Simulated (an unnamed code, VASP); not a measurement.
# YPt3 in two plane-wave programs

One calculation is typed for both programs; each brings its own data sets and cutoff. How far apart do they land?

Program: the unnamed code. Level of theory: plane waves, with VASP 6.6.1 beside it; relaxation of cell and atoms at PBEsol. Results are calculated unless marked as measured.

## 1. The starting structure

The structure is cubic, space group Pm-3m (No. 221). The conventional cell has a = 4.069 Å, b = 4.069 Å, c = 4.069 Å, α = 90.00°, β = 90.00°, γ = 90.00°. Nearest to Pt lie 8 Pt at 2.88 Å and 4 Y at 2.88 Å. Nearest to Y lie 12 Pt at 2.88 Å. Farther neighbours are not listed.

As a file:

```
Pt Y
1.0
     4.06900    0.00000    0.00000
     0.00000    4.06900    0.00000
     0.00000    0.00000    4.06900
Pt Y
3 1
Direct
  0.50000 0.50000 0.00000
  0.50000 0.00000 0.50000
  0.00000 0.50000 0.50000
  0.00000 0.00000 0.00000
```

## 2. The unnamed code: relaxation of cell and atoms, PBEsol

The unnamed code runs on its default PAW (the set named soft_2) files.

The relaxed volume is the usual yardstick between codes: its relative difference is about their pressure difference at one cell divided by the bulk modulus.

Contents of input.yaml:

```yaml
crystal:
  lattice:
    - [4.069, 0.0, 0.0]
    - [0.0, 4.069, 0.0]
    - [0.0, 0.0, 4.069]
  atoms:
    - { symbol: Pt, position: [0.5, 0.5, 0.0] }
    - { symbol: Pt, position: [0.5, 0.0, 0.5] }
    - { symbol: Pt, position: [0.0, 0.5, 0.5] }
    - { symbol: "Y", position: [0.0, 0.0, 0.0] }
hamiltonian:
  xc: pbesol
  pseudopotentials: { kind: paw }
kpoints:
  mp_grid: { grid: [6, 6, 6] }
scf:
  occupations: { method: fermi_dirac, width: 0.05 }
relax:
  f_tol: 0.01
  max_steps: 60
  cell: { stress_tol: 0.05 }
output:
  forces: true
  stress: true
```

Launch:

```sh
dft run input.yaml --threads 4 --pin off --max-ram 9216MiB --backend cpu --events-out ev --progress --plain --runs-dir out
```

Numbers of over 12 decimals in the logs are rounded to 6 here.

Log:

```text
Engine: dft, aarch64-unknown-linux-gnu
Pseudopotentials: kind: paw
Pseudopotential: Pt, paw, valence charge 18, recommended cutoff 420 eV (normal), Pt.paw
Pseudopotential: Y, paw, valence charge 11, recommended cutoff 420 eV (normal), Y.paw
Functional definition: PBEsol
  exchange = pbesol_x
  correlation = pbesol_c
Crystal: 4 atoms, lattice volume = 67.369 Å³
Basis set: ecut = 420 eV, 1357 PW (Γ), exchange–correlation on 60×60×60 points (8 copies of the dense FFT grid, shifted against one another)
Bands: 39, of which v1, the nominal top of the filled ones, is band 33 counted from 1 (32 counted from 0)
Symmetry: 48 space group operations
Space group: Pm-3m (ITA 221), of the structure as read, at distance tolerance 4.1e-5 Å
k-points: 20 of 216
Non-local potential: Pt, projectors of the file, l = 0: 3, l = 1: 2, l = 2: 2, l = 3: 1
Non-local potential: Y, projectors of the file, l = 0: 3, l = 1: 2, l = 2: 2, l = 3: 1
PAW form: soft (Blöchl's): semilocal exchange-correlation on the pseudo side does not see the compensation charge
PAW frozen core: Pt, regenerated for the run's functional, and the local potential with it (the file was generated under x = pbe(κ = 0.804, μ = 0.219515), c = pbe(β = 0.066725))
PAW frozen core: Y, regenerated for the run's functional, and the local potential with it (the file was generated under x = pbe(κ = 0.804, μ = 0.219515), c = pbe(β = 0.066725))
PAW one-centre angular grid: Pt, 590 points (default); XC on 64 Gauss nodes
PAW one-centre angular grid: Y, 590 points (default); XC on 64 Gauss nodes
Initial density: superposition of atomic densities (neutral atoms: chi_scale 0, normalization atom), corrected by the library's trained network
Initial wavefunctions: pseudopotential atomic-orbital guess
Functional: x = pbesol(κ = 0.804, μ = 0.123457), c = pbesol(β = 0.046)
SCF iter   1: F=—  HF=-40950.537712 eV  |F-HF|=—  |Δ(HF+E_count)|=         —  Δρ=6.86e-3  dr2=3.80e-2  ethr=1.77e-3  ⟨swp⟩=6.0  Hψ=2653  notcnv=0
preconditioner: auto → Kerker (q_TF=auto, 2.712 Å⁻¹)  [metal: Δε(μ)=0.046 eV  Ē_g=9.625 eV  σ=0.050 eV  W_gap=0.22  n_scr=26 (ndim 8)  ℏωp=28.3 eV  f_vac=0.000  D(μ)=3.09/eV (n_scr^D=26)]
SCF iter   2: F=—  HF=-40950.533357 eV  |F-HF|=—  |Δ(HF+E_count)|=   4.35e-3  Δρ=3.43e-3  dr2=1.02e-2  ethr=5.85e-5  ⟨swp⟩=1.6  Hψ=1015  notcnv=0
SCF iter   3: F=—  HF=-40950.531385 eV  |F-HF|=—  |Δ(HF+E_count)|=   1.97e-3  Δρ=6.01e-4  dr2=3.57e-4  ethr=1.57e-5  ⟨swp⟩=2.0  Hψ=982  notcnv=0
SCF iter   4: F=—  HF=-40950.531306 eV  |F-HF|=—  |Δ(HF+E_count)|=   7.97e-5  Δρ=1.56e-4  dr2=4.56e-5  ethr=5.50e-7  ⟨swp⟩=2.1  Hψ=1083  notcnv=0
SCF iter   5: F=—  HF=-40950.531292 eV  |F-HF|=—  |Δ(HF+E_count)|=   1.35e-5  Δρ=5.14e-5  dr2=1.39e-6  ethr=7.01e-8  ⟨swp⟩=2.0  Hψ=1047  notcnv=0
SCF iter   6: F=-40950.531292 eV  HF=-40950.531292 eV  |F-HF|=2.71e-8  |Δ(HF+E_count)|=   3.83e-7  Δρ=9.11e-6  dr2=5.37e-8  ethr=1.54e-10  ⟨swp⟩=3.0  Hψ=2857  notcnv=0
SCF 1 converged in 6 iterations: F = -40950.531292 eV  dr2 = 5.37e-8
  greatest PAW one-centre occupation: 1.000 electrons in one spin orbital (limit 2), on the Pt atom at site 1 (counted from 0), in its partial waves of l = 0
relax step   1: F+E_penalty+E_count = -40950.53129166 eV  Δ(F+E_penalty+E_count) = +0.000e0 eV  max|allowed force component| = 7.836e-29 eV/Å  Δτ_max = 0.0000 Å  P = -1.007 GPa  Ω = 67.369 Å³  (6 SCF iters, dr2 threshold 1.00e-7 eV, accepted)
[...]
relax step   2: F+E_penalty+E_count = -40950.52570810 eV  Δ(F+E_penalty+E_count) = +5.584e-3 eV  max|allowed force component| = 2.795e-28 eV/Å  Δτ_max = 0.0000 Å  P = +2.638 GPa  Ω = 66.162 Å³  energy of the carried Pulay correction = +3.141e-4 eV  (6 SCF iters, dr2 threshold 4.00e-7 eV, rejected (line search))
[...]
relax step   3: F+E_penalty+E_count = -40950.53247315 eV  Δ(F+E_penalty+E_count) = -1.181e-3 eV  max|allowed force component| = 1.604e-29 eV/Å  Δτ_max = 0.0000 Å  P = -0.026 GPa  Ω = 67.032 Å³  energy of the carried Pulay correction = +8.734e-5 eV  (8 SCF iters, accepted)
[...]
relax step   4: F+E_penalty+E_count = -40950.53240764 eV  Δ(F+E_penalty+E_count) = +6.550e-5 eV  max|allowed force component| = 3.340e-29 eV/Å  Δτ_max = 0.0000 Å  P = -0.026 GPa  Ω = 67.032 Å³  stress off target by 2.57e-2 GPa  SCF on the basis re-selected at this cell (its energy is not comparable with the rows above)  (8 SCF iters)
basis re-selected at this cell: Δ(F+E_penalty+E_count) = +6.550e-5 eV, ΔP = +0.000 GPa vs the last step (what re-selecting the basis moved, of the pressure what is left beyond the Pulay correction that the steps carried, after the strain that the cell walked since its last selection, with what the two solves' SCF thresholds leave and, on support functions, any second-order correction that the steps lacked; it is no m [...]
SCF converged after 8 iterations
Free energy (F): -40950.532408 eV
Harris-Foulkes:  -40950.532408 eV  (|F-HF|=0.00e0)
Internal energy: -40950.506872 eV  (E = F + TS)
E sigma→0 (E₀):  -40950.519640 eV
Entropy (-TS):   -0.025535 eV (-6.384 meV/atom)
Fermi energy:    19.881387 eV
--- Per-component energies (eV) ---
  E_band       = -547.332329
  E_kinetic    = 2227.043550
  E_local      = -5462.659882  (includes V_loc(G=0)·N_el)
  E_nonlocal   = 659.877237
  E_hartree    = 2034.747599
  E_xc         = -957.021822
  E_vxc        = -1111.051308  (∫ρ·V_xc dr)
  E_paw        = -30723.322780  (= ΣΔE_a)
  E_vpaw       = -930.037743  (= ΣTr[D̂ρ^β])
  E_aug_tail   = 0.000619  (compensation charges beyond the density's cutoff)
  E_ewald      = -8730.181109
  E_core_change = 1.009716  (= ΣΔE_core)
  E_smearing   = -0.025535  (= −TS)
  E_closure    = 0.000000  (closes the sum)
  Σ components = -40950.532408   (vs F -40950.532408, Δ=0.00e0)
--- Forces (eV/Å), atoms counted from 1 ---
  atom   1  Pt    -0.00000000     0.00000000     0.00000000
  atom   2  Pt    -0.00000000     0.00000000     0.00000000
  atom   3  Pt     0.00000000     0.00000000    -0.00000000
  atom   4  Y     -0.00000000    -0.00000000    -0.00000000
  max |Σ_I F_I| component: 7.68e-29 eV/Å
--- Stress (GPa, compression-positive) ---
       -0.025662       0.000000      -0.000000
        0.000000      -0.025662      -0.000000
        0.000000      -0.000000      -0.025662
  P = ⅓ Tr σ = -0.0257 GPa (-0.257 kbar)
--- Relaxed structure (3 steps of the walk, 2 accepted, 1 SCFs on fresh bases) ---
  F+E_penalty+E_count = -40950.53240764 eV   max|allowed force component| = 3.340e-29 eV/Å   (the final SCF, on the basis selected at the relaxed cell)
  cell:  # Å, volume = 67.0316 Å³
    - [4.062186, 0, 0]
    - [0, 4.062186, 0.0]
    - [0, 0.0, 4.062186]
  atoms:
    - { symbol: Pt, position: [0.5, 0.5, 0] }
    - { symbol: Pt, position: [0.5, 0, 0.5] }
    - { symbol: Pt, position: [0, 0.5, 0.5] }
    - { symbol: Y, position: [0, 0, 0] }
```

The job ended after 2.5 s (4 threads of Arm Neoverse V2, shared host; peak memory 0.4 GiB).

## 3. VASP: relaxation of cell and atoms, PBEsol

The same cell, functional, mesh and smearing now go to VASP, with its own data sets and cutoff.

Lines of VASP's logs that name or quote its potential files are left out.

Contents of INCAR:

```
SYSTEM = YPt3
PREC = Accurate
ENCUT = 520
EDIFF = 1E-06
NELM = 100
ISMEAR = -1
SIGMA = 0.05
LREAL = .FALSE.
ALGO = Normal
GGA = PS
NBANDS = 26
LORBIT = 11
LWAVE = .FALSE.
LCHARG = .FALSE.
KPAR = 2
IBRION = 2
NSW = 60
ISIF = 3
EDIFFG = -0.01
```

Contents of POSCAR:

```
YPt3
1.0
    4.0690000000      0.0000000000      0.0000000000
    0.0000000000      4.0690000000      0.0000000000
    0.0000000000      0.0000000000      4.0690000000
Pt Y
3 1
Direct
    0.5000000000      0.5000000000      0.0000000000
    0.5000000000      0.0000000000      0.5000000000
    0.0000000000      0.5000000000      0.5000000000
    0.0000000000      0.0000000000      0.0000000000
```

Contents of KPOINTS:

```
Automatic mesh
0
Gamma
6 6 6
0 0 0
```

Potentials, in the order of the species: Pt and Y_sv (PBE family, release 64).

Launch:

```sh
mpirun -np 2 vasp_std
```

Log:

```text
[banner, memory and clock lines left out]
running    2 mpi-ranks, on    1 nodes
 distrk:  each k-point on    1 cores,    2 groups
 distr:  one band on    1 cores,    1 groups

 POSCAR found type information on POSCAR PtY
 POSCAR found :  2 types and       4 ions
|                                                                             |
|               ----> ADVICE to this user running VASP <----                  |
|                                                                             |
|     You enforced a specific xc type in the INCAR file but a different       |
|     [... a line on the potential file left out ...]
|     I HOPE YOU KNOW WHAT YOU ARE DOING!                                     |
|                                                                             |

 LDA part: xc-table for (Slater+PW92), standard interpolation
 POSCAR, INCAR and KPOINTS ok, starting setup
 FFT: planning ... GRIDC
 FFT: planning ... GRID_SOFT
 FFT: planning ... GRID
 WAVECAR not read
 entering main loop
       N       E                     dE             d eps       ncg     rms          rms(c)
DAV:   1     0.234914934233E+03    0.23491E+03   -0.21441E+04  1040   0.154E+03
DAV:   2    -0.227703249243E+02   -0.25769E+03   -0.25028E+03  1208   0.338E+02
DAV:   3    -0.332377257257E+02   -0.10467E+02   -0.10293E+02  1382   0.561E+01
DAV:   4    -0.334929483873E+02   -0.25522E+00   -0.25472E+00  1306   0.809E+00
DAV:   5    -0.334987618263E+02   -0.58134E-02   -0.58124E-02  1330   0.110E+00    0.533E+01
DAV:   6    -0.319602910186E+02    0.15385E+01   -0.70609E+00  1194   0.150E+01    0.225E+01
DAV:   7    -0.317520575005E+02    0.20823E+00   -0.87563E-01  1134   0.500E+00    0.129E+01
DAV:   8    -0.317220443819E+02    0.30013E-01   -0.25519E-01  1300   0.309E+00    0.224E+00
DAV:   9    -0.317169569487E+02    0.50874E-02   -0.44661E-02  1104   0.124E+00    0.160E+00
DAV:  10    -0.317164192216E+02    0.53773E-03   -0.33334E-03  1134   0.338E-01    0.120E-01
DAV:  11    -0.317164379461E+02   -0.18724E-04   -0.15494E-04  1162   0.898E-02    0.103E-01
DAV:  12    -0.317164341444E+02    0.38018E-05   -0.17576E-05  1210   0.254E-02    0.570E-03
DAV:  13    -0.317164340896E+02    0.54786E-07   -0.15733E-06   938   0.590E-03
   1 F= -.31716434E+02 E0= -.31703507E+02  d E =-.317164E+02
 curvature:   0.00 expect dE= 0.000E+00 dE for cont linesearch  0.000E+00
 trial: gam= 0.00000 g(F)=  0.000E+00 g(S)=  0.105E-01 ort = 0.000E+00 (trialstep = 0.100E+01)
 search vector abs. value=  0.105E-01
 bond charge predicted
       N       E                     dE             d eps       ncg     rms          rms(c)
DAV:   1    -0.318628063191E+02   -0.14637E+00   -0.30145E+00  1040   0.125E+01    0.438E+00
DAV:   2    -0.317288402713E+02    0.13397E+00   -0.82539E-01  1184   0.527E+00    0.141E+00
DAV:   3    -0.317125999081E+02    0.16240E-01   -0.40454E-02  1298   0.115E+00    0.516E-01
DAV:   4    -0.317098940036E+02    0.27059E-02   -0.26543E-02  1482   0.709E-01    0.685E-01
DAV:   5    -0.317104249414E+02   -0.53094E-03   -0.16713E-03  1176   0.219E-01    0.335E-01
DAV:   6    -0.317110555463E+02   -0.63060E-03   -0.13027E-03  1642   0.114E-01    0.112E-01
DAV:   7    -0.317111048546E+02   -0.49308E-04   -0.74395E-05  1136   0.459E-02    0.726E-02
DAV:   8    -0.317111419816E+02   -0.37127E-04   -0.60017E-05  1452   0.414E-02    0.157E-02
DAV:   9    -0.317111419927E+02   -0.11120E-07   -0.94834E-07   738   0.549E-03
   2 F= -.31711142E+02 E0= -.31698622E+02  d E =0.529210E-02
 trial-energy change:    0.005292  1 .order    0.005472   -0.010500    0.021444
 step:   0.3362(harm=  0.3287)  dis= 0.00000  next Energy=   -31.718206 (dE=-0.177E-02)
 bond charge predicted
       N       E                     dE             d eps       ncg     rms          rms(c)
DAV:   1    -0.317862182759E+02   -0.75076E-01   -0.13244E+00  1040   0.833E+00    0.312E+00
DAV:   2    -0.317269323703E+02    0.59286E-01   -0.37959E-01  1210   0.358E+00    0.115E+00
DAV:   3    -0.317189903584E+02    0.79420E-02   -0.20074E-02  1306   0.812E-01    0.403E-01
DAV:   4    -0.317177392116E+02    0.12511E-02   -0.15103E-02  1482   0.516E-01    0.464E-01
DAV:   5    -0.317178561491E+02   -0.11694E-03   -0.69948E-04  1186   0.139E-01    0.287E-01
DAV:   6    -0.317181926536E+02   -0.33650E-03   -0.32149E-04  1726   0.675E-02    0.600E-02
DAV:   7    -0.317182213887E+02   -0.28735E-04   -0.48838E-05  1340   0.356E-02    0.244E-02
DAV:   8    -0.317182236875E+02   -0.22988E-05   -0.89731E-06  1482   0.121E-02    0.449E-03
DAV:   9    -0.317182235841E+02    0.10339E-06   -0.38981E-07   608   0.320E-03
   3 F= -.31718224E+02 E0= -.31705439E+02  d E =-.178949E-02
 curvature:  -0.16 expect dE=-0.201E-07 dE for cont linesearch -0.201E-07
 trial: gam=-0.00340 g(F)=  0.413E-63 g(S)=  0.122E-06 ort = 0.358E-04 (trialstep = 0.867E+00)
 search vector abs. value=  0.101E-09
 reached required accuracy - stopping structural energy minimisation
```

Parts of OUTCAR (step 3):

```text
ion  position               nearest neighbor table
   1  0.500  0.500  0.000-   2 2.88   3 2.88   4 2.88   2 2.88   3 2.88   2 2.88   4 2.88   2 2.88
                             3 2.88   4 2.88   3 2.88   4 2.88
   2  0.500  0.000  0.500-   1 2.88   3 2.88   4 2.88   1 2.88   4 2.88   1 2.88   3 2.88   1 2.88
                             3 2.88   4 2.88   4 2.88   3 2.88
   3  0.000  0.500  0.500-   1 2.88   2 2.88   4 2.88   1 2.88   4 2.88   2 2.88   4 2.88   4 2.88
                             1 2.88   2 2.88   1 2.88   2 2.88
   4  0.000  0.000  0.000-   1 2.88   2 2.88   3 2.88   2 2.88   3 2.88   1 2.88   3 2.88   3 2.88
                             1 2.88   2 2.88   2 2.88   1 2.88

  LATTYP: Found a simple cubic cell.
 ALAT       =     4.0690000000

 Subroutine GETGRP returns: Found 48 space group operations
 (whereof 48 operations were pure point group operations)

The static configuration has the point symmetry O_h .

 Found     20 irreducible k-points:

   k-points           NKPTS =     20   k-points in BZ     NKDIM =     20   number of bands    NBANDS=     26

   dimension x,y,z NGX =    30 NGY =   30 NGZ =   30
   dimension x,y,z NGXF=    60 NGYF=   60 NGZF=   60

   ENCUT  =  520.0 eV  38.22 Ry    6.18 a.u.   7.57  7.57  7.57*2*pi/ulx,y,z

   NELECT =      41.0000    total number of electrons

 k-points in reciprocal lattice and weights: Automatic mesh
   0.00000000  0.00000000  0.00000000       0.005
   0.16666667  0.00000000  0.00000000       0.028
   0.33333333  0.00000000  0.00000000       0.028
   0.50000000  0.00000000  0.00000000       0.014
   0.16666667  0.16666667  0.00000000       0.056
   0.33333333  0.16666667  0.00000000       0.111
   0.50000000  0.16666667  0.00000000       0.056
   0.33333333  0.33333333  0.00000000       0.056
   0.50000000  0.33333333  0.00000000       0.056
[...]
0.50000000  0.50000000  0.33333333       0.028
   0.50000000  0.50000000  0.50000000       0.005

 average (electrostatic) potential at core
       1 -64.8026       2 -64.8026       3 -64.8026       4 -30.2663

 E-fermi :   8.6133

 k-point     1 :       0.0000    0.0000    0.0000
  band No.  band energies     occupation
    ...
     13       6.0397      2.00000
     14       6.0397      2.00000
     15       7.6940      2.00000
     16       7.6940      2.00000
     17       8.5816      1.30646
     18       9.0590      0.00027
     19       9.0590      0.00027
     20       9.0590      0.00027
     21      11.5350      0.00000
     22      11.5350      0.00000
    ...

 k-point     2 :       0.1667    0.0000    0.0000
  band No.  band energies     occupation
    ...
     15       7.4499      2.00000
     16       7.7069      2.00000
     17       8.1666      1.99974
     18       8.1666      1.99974
     19       8.3049      1.99582
     20       9.0598      0.00026
     21       9.6287      0.00000
     22      11.8253      0.00000
     23      11.8253      0.00000
     24      12.6472      0.00000
    ...

 k-point     3 :       0.3333    0.0000    0.0000
  band No.  band energies     occupation
    ...
     16       6.9137      2.00000
     17       6.9137      2.00000
     18       7.3468      2.00000
     19       7.3618      2.00000
     20       7.9001      2.00000
     21       9.0614      0.00026
     22      11.3564      0.00000
     23      11.3564      0.00000
     24      12.3436      0.00000
     25      13.3450      0.00000
    ...

  Total       -0.0018389     -0.0018389     -0.0018389      0.0000000      0.0000000     -0.0000000
  in kB       -0.0440210     -0.0440210     -0.0440210      0.0000000      0.0000000     -0.0000000
  external PRESSURE =      -0.0440210 kB  Pullay stress =       0.0000000 kB

  energy-cutoff  :      520.00
  volume of cell :       66.93
      direct lattice vectors                 reciprocal lattice vectors
     4.060111172 -0.000000000 -0.000000000     0.246298675  0.000000000  0.000000000
    -0.000000000  4.060111172  0.000000000     0.000000000  0.246298675  0.000000000
    -0.000000000 -0.000000000  4.060111172     0.000000000 -0.000000000  0.246298675

 POSITION                                       TOTAL-FORCE (eV/Angst)
 -----------------------------------------------------------------------------------
      2.03006      2.03006      0.00000         0.000000      0.000000      0.000000
      2.03006     -0.00000      2.03006         0.000000     -0.000000      0.000000
     -0.00000      2.03006      2.03006        -0.000000      0.000000      0.000000
      0.00000      0.00000      0.00000         0.000000      0.000000      0.000000
 -----------------------------------------------------------------------------------
    total drift:                                0.000000      0.000000     -0.000000

  FREE ENERGIE OF THE ION-ELECTRON SYSTEM (eV)
  ---------------------------------------------------
  free  energy   TOTEN  =       -31.7182235841 eV

  energy  without entropy=      -31.6926552644  energy(sigma->0) =      -31.70543942

 reached required accuracy - stopping structural energy minimisation

 total charge
# of ion       s       p       d       f       tot
--------------------------------------------------
    1        0.683   0.520   8.095   0.000   9.298
    2        0.683   0.520   8.095   0.000   9.298
    3        0.683   0.520   8.095   0.000   9.298
    4        2.268   6.544   1.231   0.115  10.158
--------------------------------------------------
tot          4.317   8.104  25.517   0.115  38.053

[... 3 further parts left out ...]
```

## 4. Differences

Known differences besides the potentials themselves: both relaxations stop at a tolerance, which leaves soft axes loose, and VASP keeps its plane-wave basis; the data sets hold 65 valence electrons in the unnamed code (default PAW (the set named soft_2) files) and 41 in VASP; the cutoff is 420 eV in the unnamed code and 520 eV in VASP; the unnamed code makes its cores anew for this functional, VASP keeps those of its PBE data sets; VASP leaves aspherical gradient terms in its spheres out (LASPH is not set), the unnamed code keeps them; the unnamed code adds a Pulay correction to the stress that steers its cell, VASP none. Total energies have different zeros and are not compared.

Compared:

```csv
quantity,unnamed code,VASP,difference
volume (Å³),67.03,66.93,+0.15 %
"edge a after relaxation, in the typed setting (Å)",4.062,4.060,+0.05 %
```

The walks stopped with -0.03 GPa left in the unnamed code and 0.00 GPa in VASP; each walk ends within a tolerance, so the volume difference is uncertain by about these residues over the bulk modulus, most in soft cells.

## 5. What came out

- difference in volume (relaxation of cell and atoms, PBEsol): 0.15 %

What this shows: The difference in volume is 0.15 % (relaxation of cell and atoms, PBEsol), within the 1.2 % picked in this series as the mark of a large difference, as far as the stopping tolerances let one tell. Such differences can come from data sets, numerical settings and the points named under the comparisons, not from the functional's error against experiment.

[Lines on the potential files, build, host, timing and source positions are cut from VASP's logs without a mark.]

[Logs are printed without paths, hosts, clocks, repeated set-up lines and the standing remarks that a program may print on its own settings, such as how far it seeks lower states.]

[Hosts, paths, dates, database ids (printed as entryN), source tags and the programs' standing remarks are cut or masked in the printed files.]
